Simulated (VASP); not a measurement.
# TaTiC2 (an interface model) in VASP: single point with PBEsol

Aim: the single point of TaTiC2 (an interface model) with PBEsol.

Program: VASP 6.6.1. These are calculated values, not measurements. Logs are shortened: lines on timing, memory, paths and dates and some standing lists are left out, and cuts for length are marked.

## 1. The cell of the first run

The cell holds layers of an interface, 20 atoms: a = 3.139 Å, b = 3.139 Å, c = 31.025 Å, α = 59.62°, β = 59.62°, γ = 90.00°.

## 2. Single point, PBEsol

File INCAR:

```
SYSTEM = TaTiC2
ALGO = Normal
EDIFF = 1E-6
ENCUT = 520
GGA = PS
GGA_COMPAT = .False.
ISIF = 2
ISMEAR = 0
LASPH = .True.
LCHARG = .True.
LELF = .True.
LREAL = .False.
LVHAR = .True.
LWAVE = .False.
NBANDS = 94
NELM = 120
PREC = Accurate
SIGMA = 0.1
```

File KPOINTS:

```
k-points
0
Gamma
  11 11 2
  0 0 0
```

File POSCAR:

```
TaTiC2
1.0
    3.1393032032      0.0000000000      0.0000000000
    0.0000000000      3.1393032032      0.0000000000
   15.6924635324     15.6924635324     21.6800751789
Ta C Ti
5 10 5
Direct
    0.3847165180      0.3847165180      0.0230626507
    0.3728987643      0.3728987643      0.1254526362
    0.3610810107      0.3610810107      0.2278426217
    0.3492632570      0.3492632570      0.3302326072
    0.3374455033      0.3374455033      0.4326225926
    0.8847165180      0.8847165180      0.0230626507
    0.8728987643      0.8728987643      0.1254526362
    0.8610810107      0.8610810107      0.2278426217
    0.8492632570      0.8492632570      0.3302326072
    0.8374455033      0.8374455033      0.4326225926
    0.8374455033      0.8374455033      0.5326225926
    0.8492632570      0.8492632570      0.6302326072
    0.8610810107      0.8610810107      0.7278426217
    0.8728987643      0.8728987643      0.8254526362
    0.8847165180      0.8847165180      0.9230626507
    0.3374455033      0.3374455033      0.5326225926
    0.3492632570      0.3492632570      0.6302326072
    0.3610810107      0.3610810107      0.7278426217
    0.3728987643      0.3728987643      0.8254526362
    0.3847165180      0.3847165180      0.9230626507
```

Potentials or basis: VASP PAW PBE potentials, release 64 (Ta_pv, C, Ti_sv).

Command:

```console
> cat potpaw_PBE.64/Ta_pv/POTCAR potpaw_PBE.64/C/POTCAR potpaw_PBE.64/Ti_sv/POTCAR > POTCAR
> mpirun -np 1 vasp_std > vasp.out
```

OUTCAR:

```text
SYSTEM = TaTiC2
   EDIFF = 1E-6
   ENCUT = 520
   GGA = PS
   ISIF = 2
   ISMEAR = 0
   LASPH = .True.
   LREAL = .False.
   NELM = 120
   PREC = Accurate

 ion  position               nearest neighbor table
   1  0.385  0.385  0.023-  15 2.17   6 2.22   6 2.22   6 2.22   6 2.22   7 2.22  20 3.10  20 3.10
                            20 3.10  20 3.10   2 3.14   2 3.14   2 3.14   2 3.14
   2  0.373  0.373  0.125-   7 2.22   7 2.22   7 2.22   7 2.22   8 2.22   6 2.22   3 3.14   1 3.14
                             3 3.14   3 3.14   1 3.14   1 3.14   1 3.14   3 3.14
   3  0.361  0.361  0.228-   8 2.22   8 2.22   8 2.22   8 2.22   7 2.22   9 2.22   2 3.14   4 3.14
                             2 3.14   2 3.14   4 3.14   4 3.14   4 3.14   2 3.14
   4  0.349  0.349  0.330-  10 2.22   9 2.22   9 2.22   9 2.22   9 2.22   8 2.22   5 3.14   5 3.14
                             5 3.14   3 3.14   3 3.14   3 3.14   3 3.14   5 3.14
   5  0.337  0.337  0.433-  11 2.17   9 2.22  10 2.22  10 2.22  10 2.22  10 2.22  16 3.10  16 3.10
                            16 3.10  16 3.10   4 3.14   4 3.14   4 3.14   4 3.14
   6  0.885  0.885  0.023-  20 2.17   1 2.22   1 2.22   1 2.22   1 2.22   2 2.22
   7  0.873  0.873  0.125-   2 2.22   2 2.22   2 2.22   2 2.22   3 2.22   1 2.22
   8  0.861  0.861  0.228-   3 2.22   3 2.22   3 2.22   3 2.22   2 2.22   4 2.22
   9  0.849  0.849  0.330-   5 2.22   4 2.22   4 2.22   4 2.22   4 2.22   3 2.22
  10  0.837  0.837  0.433-  16 2.17   4 2.22   5 2.22   5 2.22   5 2.22   5 2.22
  11  0.837  0.837  0.533-  17 2.12   5 2.17  16 2.22  16 2.22  16 2.22  16 2.22
  12  0.849  0.849  0.630-  18 2.12  16 2.12  17 2.22  17 2.22  17 2.22  17 2.22
  13  0.861  0.861  0.728-  17 2.12  19 2.12  18 2.22  18 2.22  18 2.22  18 2.22
  14  0.873  0.873  0.825-  20 2.12  18 2.12  19 2.22  19 2.22  19 2.22  19 2.22
  15  0.885  0.885  0.923-  19 2.12   1 2.17  20 2.22  20 2.22  20 2.22  20 2.22
  16  0.337  0.337  0.533-  12 2.12  10 2.17  11 2.22  11 2.22  11 2.22  11 2.22   5 3.10   5 3.10
                             5 3.10   5 3.10
  17  0.349  0.349  0.630-  13 2.12  11 2.12  12 2.22  12 2.22  12 2.22  12 2.22
  18  0.361  0.361  0.728-  12 2.12  14 2.12  13 2.22  13 2.22  13 2.22  13 2.22
  19  0.373  0.373  0.825-  15 2.12  13 2.12  14 2.22  14 2.22  14 2.22  14 2.22
  20  0.385  0.385  0.923-  14 2.12   6 2.17  15 2.22  15 2.22  15 2.22  15 2.22   1 3.10   1 3.10
                             1 3.10   1 3.10

  LATTYP: Found a base centered monoclinic cell.
 ALAT       =     4.4396451664
 B/A-ratio  =     1.0000000000
 C/A-ratio  =     4.8832902460
 COS(beta)  =    -0.0002643477

  Lattice vectors:

 A1 = (   3.1393032032,   0.0000000000,   0.0000000000)
 A2 = (   0.0000000000,   3.1393032032,   0.0000000000)
 A3 = (  -0.0040524836,  -0.0040524836,  21.6800751789)

Analysis of symmetry for initial positions (statically):
=====================================================================
 Subroutine PRICEL returns:
 Original cell was already a primitive cell.

 Routine SETGRP: Setting up the symmetry group for a
[... 173 lines left out ...]
   ISMEAR =     0;   SIGMA  =   0.10  broadening in eV -4-tet -1-fermi 0-gaus
   EFERMI_NEDOS =   21; number of points for ismear=-14 and -15
   IALGO  =     38    algorithm
   IMIX   =      4    mixing-type and parameters
     AMIX     =   0.40;   BMIX     =  1.00
     AMIX_MAG =   1.60;   BMIX_MAG =  1.00
  volume/ion in A,a.u.               =      10.68        72.09
  Fermi-wavevector in a.u.,A,eV,Ry     =   1.470990  2.779767 29.440431  2.163811
  Thomas-Fermi vector in A             =   2.586180
   LORBIT       =      0    0 simple, 1 ext, 2 COOP (PROOUT), +10 PAW based schemes
   GGA     = PS    functional components
   LHFCALC =     F    Hartree Fock is set to
   AEXX    =    0.0000 exact exchange contribution
   IVDW    =     0    specifies the selected vdW correction
   LEPSILON=     F    determine dielectric tensor
   LRPA    =     F    only Hartree local field effects (RPA)
 non-spin polarized calculation
 Gauss-broadening in eV      SIGMA  =   0.10
  energy-cutoff  :      520.00
  volume of cell :      213.66
 maximum number of plane-waves:      5812
   NGX = 11   NGY = 11   NGZ =115

 number of electron     155.0000003 magnetization

 Free energy of the ion-electron system (eV)
  ---------------------------------------------------
  ext. energy  EPLUGINS =         0.00000000
  ---------------------------------------------------
  free energy    TOTEN  =      -216.67810618 eV

  energy without entropy =     -216.65498528  energy(sigma->0) =     -216.66654573

 E-fermi :   8.7057     XC(G=0): -13.0587

 val. band max:        8.7044419986   @ k =  -0.2727   0.2727   0.0000
 cond. band min:       8.7105663540   @ k =  -0.1818   0.1818   0.0000
 fundamental gap:      0.0061243554
 Fermi energy:         8.7057329189

 k-point     1 :       0.0000    0.0000    0.0000
  band No.  band energies     occupation
      1     -48.0419      2.00000
      2     -48.0418      2.00000
      3     -47.8015      2.00000
      4     -47.7862      2.00000
      5     -47.7107      2.00000
      6     -26.7872      2.00000
[... 2197 lines left out ...]
     88      10.4350      0.00000
     89      10.8515      0.00000

 [... further k-points ...]

 [bands above 89 left out]

------------------------ aborting loop because EDIFF is reached ----------------------------------------

  FORCE on cell =-STRESS in cart. coord.  units (eV):
  Direction    XX          YY          ZZ          XY          YZ          ZX
  --------------------------------------------------------------------------------------
  -------------------------------------------------------------------------------------
  Total      -11.0776418    -11.0776418      1.7192764      0.0521760     -0.0440265     -0.0440265
  in kB      -83.0673945    -83.0673945     12.8922577      0.3912500     -0.3301391     -0.3301392
  external PRESSURE =     -51.0808438 kB  Pullay stress =       0.0000000 kB

 VOLUME and BASIS-vectors are now :
 -----------------------------------------------------------------------------
  energy-cutoff  :      520.00
  volume of cell :      213.66
      direct lattice vectors                 reciprocal lattice vectors
     3.139303203  0.000000000  0.000000000     0.318542025  0.000000000 -0.230566964
     0.000000000  3.139303203  0.000000000     0.000000000  0.318542025 -0.230566964
    15.692463532 15.692463532 21.680075179     0.000000000  0.000000000  0.046125301

 POSITION                                       TOTAL-FORCE (eV/Angst)
 -----------------------------------------------------------------------------------
      1.56965      1.56965      0.50000        -0.005440     -0.005440     -0.496413
      3.13930      3.13930      2.71982        -0.003897     -0.003897      0.316550
      4.70895      4.70895      4.93965         0.000000      0.000000      0.000000
      6.27861      6.27861      7.15947         0.003897      0.003897     -0.316550
      7.84826      7.84826      9.37929         0.005440      0.005440      0.496413
      3.13930      3.13930      0.50000         0.005005      0.005005      0.074995
[... 12 lines left out ...]
     14.12403     14.12403     17.89588        -0.002434     -0.002434     -0.135695
     15.69287     15.69287     20.01207        -0.003527     -0.003527     -0.453353
 -----------------------------------------------------------------------------------
    total drift:                               -0.000001     -0.000001      0.000022

  FREE ENERGIE OF THE ION-ELECTRON SYSTEM (eV)
  ---------------------------------------------------
  free  energy   TOTEN  =      -216.6781061751 eV

  energy  without entropy=     -216.6549852768  energy(sigma->0) =     -216.66654573
```

OSZICAR:

```text
N       E                     dE             d eps       ncg     rms          rms(c)
DAV:   1     0.206269606203E+04    0.20627E+04   -0.75489E+04 13536   0.189E+03
DAV:   2     0.681631187447E+02   -0.19945E+04   -0.19285E+04 13536   0.594E+02
[... 17 lines left out ...]
DAV:  20    -0.216678343833E+03   -0.97498E-05   -0.13549E-03 18818   0.190E-01    0.105E-01
DAV:  21    -0.216678115163E+03    0.22867E-03   -0.17711E-03 18488   0.200E-01    0.356E-02
DAV:  22    -0.216678111622E+03    0.35419E-05   -0.39710E-04 17832   0.938E-02    0.204E-02
DAV:  23    -0.216678112887E+03   -0.12649E-05   -0.41595E-05 19088   0.277E-02    0.166E-02
DAV:  24    -0.216678106495E+03    0.63911E-05   -0.37293E-05 17088   0.242E-02    0.573E-03
DAV:  25    -0.216678106175E+03    0.32030E-06   -0.29929E-06 12560   0.719E-03
   1 F= -.21667811E+03 E0= -.21666655E+03  d E =-.231209E-01
```

stdout:

```text
POSCAR found type information on POSCAR TaC Ti
 POSCAR found :  3 types and      20 ions
 scaLAPACK will be used
 -----------------------------------------------------------------------------
|                                                                             |
|                                                                             |
|     You have a (more or less) 'large supercell' and for larger cells it     |
|     might be more efficient to use real-space projection operators.         |
|     Therefore, try LREAL= Auto in the INCAR file.                           |
|     Mind: For very accurate calculation, you might also keep the            |
|     reciprocal projection scheme (i.e. LREAL=.FALSE.).                      |
|                                                                             |
 -----------------------------------------------------------------------------

 -----------------------------------------------------------------------------
|                                                                             |
|                                                                             |
|     You enforced a specific xc type in the INCAR file but a different       |
|     I HOPE YOU KNOW WHAT YOU ARE DOING!                                     |
|                                                                             |
 -----------------------------------------------------------------------------

 LDA part: xc-table for (Slater+PW92), standard interpolation
 POSCAR, INCAR and KPOINTS ok, starting setup
 FFT: planning ... GRIDC
 FFT: planning ... GRID_SOFT
 FFT: planning ... GRID
 WAVECAR not read
 entering main loop
```

Wall time 1.7 h (1 thread of Intel Xeon 8259CL, shared host); peak memory 1.1 GiB.

Results:

```
Free energy            : -216.6781 eV
Pressure               : -5.1 GPa
Largest force          : 0.496 eV/Å
Band gap on the k mesh : zero (an odd number of electrons rules out a gap without spin polarisation)
```

Forces in eV/Å, atoms in the order of the input:
```
Ta  -0.005 -0.005 -0.496
Ta  -0.004 -0.004  0.317
Ta   0.000  0.000  0.000
Ta   0.004  0.004 -0.317
Ta   0.005  0.005  0.496
C    0.005  0.005  0.075
C    0.002  0.002 -0.025
C    0.000  0.000  0.000
C   -0.002 -0.002  0.025
C   -0.005 -0.005 -0.075
C   -0.004 -0.004 -0.378
C   -0.001 -0.001 -0.216
C    0.000  0.000  0.000
C    0.001  0.001  0.216
C    0.004  0.004  0.378
Ti   0.004  0.004  0.453
Ti   0.002  0.002  0.136
Ti   0.000  0.000  0.000
Ti  -0.002 -0.002 -0.136
Ti  -0.004 -0.004 -0.453
```

Stress tensor (GPa, compression positive):
```
-8.31  0.04 -0.03
 0.04 -8.31 -0.03
-0.03 -0.03  1.29
```

Levels at points of the mesh, in eV from the Fermi level:
| k point | band 75 | band 76 | band 77 | band 78 | band 79 | band 80 |
| --- | --- | --- | --- | --- | --- | --- |
| (0.00, 0.00, 0.00) | -0.75 | -0.70 | -0.70 | -0.62 | -0.52 | -0.52 |
| (0.00, 0.00, 0.50) | -0.64 | -0.58 | -0.56 | -0.56 | -0.52 | -0.52 |

Caveat: the PAW data sets were made with another functional, which shifts forces and pressure a little; spin-orbit coupling is left out, which moves the levels of the heavy elements.
